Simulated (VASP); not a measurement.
# Si in VASP: a series of runs, part 2 of 2

VASP 6.6.1.

### 3 Single point, PBE

INCAR reads:

```
PREC = Accurate ; ENCUT = 520
EDIFF = 1E-7 ; ISMEAR = 0
SIGMA = 0.1 ; LREAL = False
LASPH = True ; NELM = 80
ALGO = Normal ; ISIF = 2
LWAVE = False ; LCHARG = False
GGA = PE ; NBANDS = 11
```

KPOINTS reads:

```
Automatic mesh
0
Gamma
  15 15 15
```

POSCAR reads:

```
Si
1.0
   -2.4069425800      2.4069425800      1.3292650000
    2.4069425800     -2.4069425800      1.3292650000
    2.3358014200      2.3358014200     -1.3292650000
Si
2
Direct
    0.2500000000      0.7500000000      0.5000000000
    0.5000000000      0.5000000000      0.0000000000
```

Potentials or basis: VASP PAW PBE potentials, release 64 (Si).

Command:

```console
cat potpaw_PBE.64/Si/POTCAR > POTCAR
mpirun -np 1 vasp_std > vasp.out
```

OUTCAR:

```text
PREC = Accurate
   ENCUT = 520
   EDIFF = 1E-7
   ISMEAR = 0
   LREAL = False
   LASPH = True
   NELM = 80
   ISIF = 2
   GGA = PE

 ion  position               nearest neighbor table
   1  0.250  0.750  0.500-   2 2.46   2 2.46   2 2.46   2 2.46   2 3.10   2 3.10   2 3.10   2 3.10

   2  0.500  0.500  0.000-   1 2.46   1 2.46   1 2.46   1 2.46   1 3.10   1 3.10   1 3.10   1 3.10

  LATTYP: Found a face centered orthorhombic cell.
 ALAT       =     2.6585300000
 B/A-ratio  =     2.4850741178
 C/A-ratio  =     2.5607616544

  Lattice vectors:

 A1 = (  -0.0711411600,   4.7427440000,  -0.0000000000)
 A2 = (  -2.4069425800,   2.4069425800,   1.3292650000)
 A3 = (   2.3358014200,   2.3358014200,   1.3292650000)

Analysis of symmetry for initial positions (statically):
=====================================================================
 Subroutine PRICEL returns:
 Original cell was already a primitive cell.

 Routine SETGRP: Setting up the symmetry group for a
 face centered orthorhombic supercell.

 Subroutine GETGRP returns: Found  8 space group operations
 (whereof  4 operations were pure point group operations)
 out of a pool of  8 trial point group operations.

The static configuration has the point symmetry D_2 .
 The point group associated with its full space group is D_2h.

Analysis of symmetry for dynamics (positions and initial velocities):
=====================================================================
 Subroutine PRICEL returns:
 Original cell was already a primitive cell.

 Routine SETGRP: Setting up the symmetry group for a
 face centered orthorhombic supercell.

 Subroutine GETGRP returns: Found  8 space group operations
 (whereof  4 operations were pure point group operations)
 out of a pool of  8 trial point group operations.

The dynamic configuration has the point symmetry D_2 .
 The point group associated with its full space group is D_2h.

[... 123 lines left out ...]
   GGA     = PE    functional components
   LHFCALC =     F    Hartree Fock is set to
   AEXX    =    0.0000 exact exchange contribution
   IVDW    =     0    specifies the selected vdW correction
   LEPSILON=     F    determine dielectric tensor
   LRPA    =     F    only Hartree local field effects (RPA)
 non-spin polarized calculation
 Gauss-broadening in eV      SIGMA  =   0.10
  energy-cutoff  :      520.00
  volume of cell :       29.89
 maximum number of plane-waves:       821
   NGX = 13   NGY = 13   NGZ = 13

 number of electron       8.0000000 magnetization

 Free energy of the ion-electron system (eV)
  ---------------------------------------------------
  ext. energy  EPLUGINS =         0.00000000
  ---------------------------------------------------
  free energy    TOTEN  =       -10.25212460 eV

  energy without entropy =      -10.24841614  energy(sigma->0) =      -10.25027037

 E-fermi :   9.3709     XC(G=0): -10.9851

 val. band max:        9.3646609079   @ k =   0.3333   0.1333   0.0000
 cond. band min:       9.3846893716   @ k =   0.4000  -0.0000   0.2667
 fundamental gap:      0.0200284637
 Fermi energy:         9.3708888417

 k-point     1 :       0.0000    0.0000    0.0000
  band No.  band energies     occupation
      1      -4.5085      2.00000
      2       6.6350      2.00000
      3       7.2859      2.00000
      4       7.6188      2.00000
      5      11.0009      0.00000
      6      16.9295      0.00000
      7      18.4704      0.00000
      8      18.5388      0.00000
      9      18.6431      0.00000
     10      19.6637      0.00000
     11      20.1372      0.00000
[... 309 lines left out ...]
 k-point    24 :       0.2000    0.1333   -0.0000
  band No.  band energies     occupation
      1      -1.8872      2.00000
      2       6.2814      2.00000
      3       7.8326      2.00000
      4       8.4512      2.00000
      5       9.7042      0.00000
      6      11.5831      0.00000
      7      13.0877      0.00000
      8      13.8024      0.00000
      9      16.1586      0.00000
     10      17.4019      0.00000
     11      20.0941      0.00000

 [... further k-points ...]

------------------------ aborting loop because EDIFF is reached ----------------------------------------

  FORCE on cell =-STRESS in cart. coord.  units (eV):
  Direction    XX          YY          ZZ          XY          YZ          ZX
  --------------------------------------------------------------------------------------
  -------------------------------------------------------------------------------------
  Total        0.6962612      0.6962612      0.3821397      0.5322777     -0.0000000     -0.0000000
  in kB       37.3172425     37.3172425     20.4813925     28.5282817     -0.0000000     -0.0000000
  external PRESSURE =      31.7052925 kB  Pullay stress =       0.0000000 kB

 VOLUME and BASIS-vectors are now :
 -----------------------------------------------------------------------------
  energy-cutoff  :      520.00
  volume of cell :       29.89
      direct lattice vectors                 reciprocal lattice vectors
    -2.406942580  2.406942580  1.329265000     0.003163438  0.210895855  0.376147721
     2.406942580 -2.406942580  1.329265000     0.210895855  0.003163438  0.376147721
     2.335801420  2.335801420 -1.329265000     0.214059293  0.214059293  0.000000000

 POSITION                                       TOTAL-FORCE (eV/Angst)
 -----------------------------------------------------------------------------------
      2.37137     -0.03557      0.66463        -0.000000     -0.000000      0.000000
      0.00000      0.00000      1.32926         0.000000      0.000000     -0.000000
 -----------------------------------------------------------------------------------
    total drift:                                0.000000      0.000000      0.000000

  FREE ENERGIE OF THE ION-ELECTRON SYSTEM (eV)
  ---------------------------------------------------
  free  energy   TOTEN  =       -10.2521246021 eV

  energy  without entropy=      -10.2484161355  energy(sigma->0) =      -10.25027037
```

It took 1.7 min on 1 thread of Intel Xeon Platinum 8259CL at 2.50GHz (Skylake/Cascade Lake), shared host; peak memory 0.25 GiB.

What came out:

- Free energy: -10.2521 eV
- Pressure: 3.2 GPa
- Band gap on the k mesh: zero (bands 4 and 5 overlap by 6.86 eV)

Stress tensor (GPa, compression positive):
```
3.73 2.85 0.00
2.85 3.73 0.00
0.00 0.00 2.05
```

Levels at points of the mesh, in eV from the Fermi level:
```csv
k point,band 2,band 3,band 4,band 5,band 6,band 7
"(0.00, 0.00, 0.00)",-2.74,-2.08,-1.75,1.63,7.56,9.10
```

Caveat: the cell stands under pressure.

### 4 Single point, PBE

INCAR reads:

```
SYSTEM = Si
ALGO = Normal
EDIFF = 1E-6
ENCUT = 520
GGA = PE
ISIF = 2
ISMEAR = 0
LASPH = .True.
LCHARG = .False.
LREAL = .False.
LWAVE = .False.
NBANDS = 11
NELM = 60
PREC = Accurate
SIGMA = 0.1
```

KPOINTS reads:

```
k-points
0
Gamma
  15 15 15
  0 0 0
```

POSCAR reads:

```
Si
1.0
   -2.3891572900      2.3891572900      1.3292650000
    2.3891572900     -2.3891572900      1.3292650000
    2.3535867100      2.3535867100     -1.3292650000
Si
2
Direct
    0.2500000000      0.7500000000      0.5000000000
    0.5000000000      0.5000000000      0.0000000000
```

Command:

```console
cat potpaw_PBE.64/Si/POTCAR > POTCAR
mpirun -np 1 vasp_std > vasp.out
```

Wall time 95 s (1 thread of Intel Xeon Platinum 8259CL at 2.50GHz (Skylake/Cascade Lake), shared host); peak memory 0.25 GiB.

It converged, with:

| Item | Value |
| --- | --- |
| Free energy | -10.2584 eV |
| Pressure | 3.2 GPa |
| Band gap on the k mesh | zero (bands 4 and 5 overlap by 6.86 eV) |

Stress tensor (GPa, compression positive):
```
3.52 1.51 0.00
1.51 3.52 0.00
0.00 0.00 2.45
```

Levels at points of the mesh, in eV from the Fermi level:
| k point | band 2 | band 3 | band 4 | band 5 | band 6 | band 7 |
| --- | --- | --- | --- | --- | --- | --- |
| (0.00, 0.00, 0.00) | -2.59 | -2.26 | -1.73 | 1.58 | 7.54 | 9.12 |

Caveat: the cell stands under pressure.

### 5 Overview

```csv
cell,gap on the mesh (eV),pressure (GPa)
"a = 3.607 Å, angles 97.8, 97.8, 136.8°, 2 atoms",none,3.2
"a = 3.654, b = 3.654, c = 3.561 Å, angles 97.8, 97.8, 137.3°, 2 atoms",none,3.2
"a = 3.631, b = 3.631, c = 3.584 Å, angles 97.8, 97.8, 137.0°, 2 atoms",none,3.2
```

Alike in all rows: task single point; level PBE; potentials or basis VASP PAW PBE potentials, release 64 (Si); no spin polarisation; k mesh 15 × 15 × 15; cutoff (eV) 520; smearing gaussian 0.1 eV.

Caveats: the cell stands under pressure.

Total energies depend on the potentials used, so only differences within one code and one set of settings carry meaning.

The gap in the log of VASP goes by the Fermi energy; the results here count the filled bands.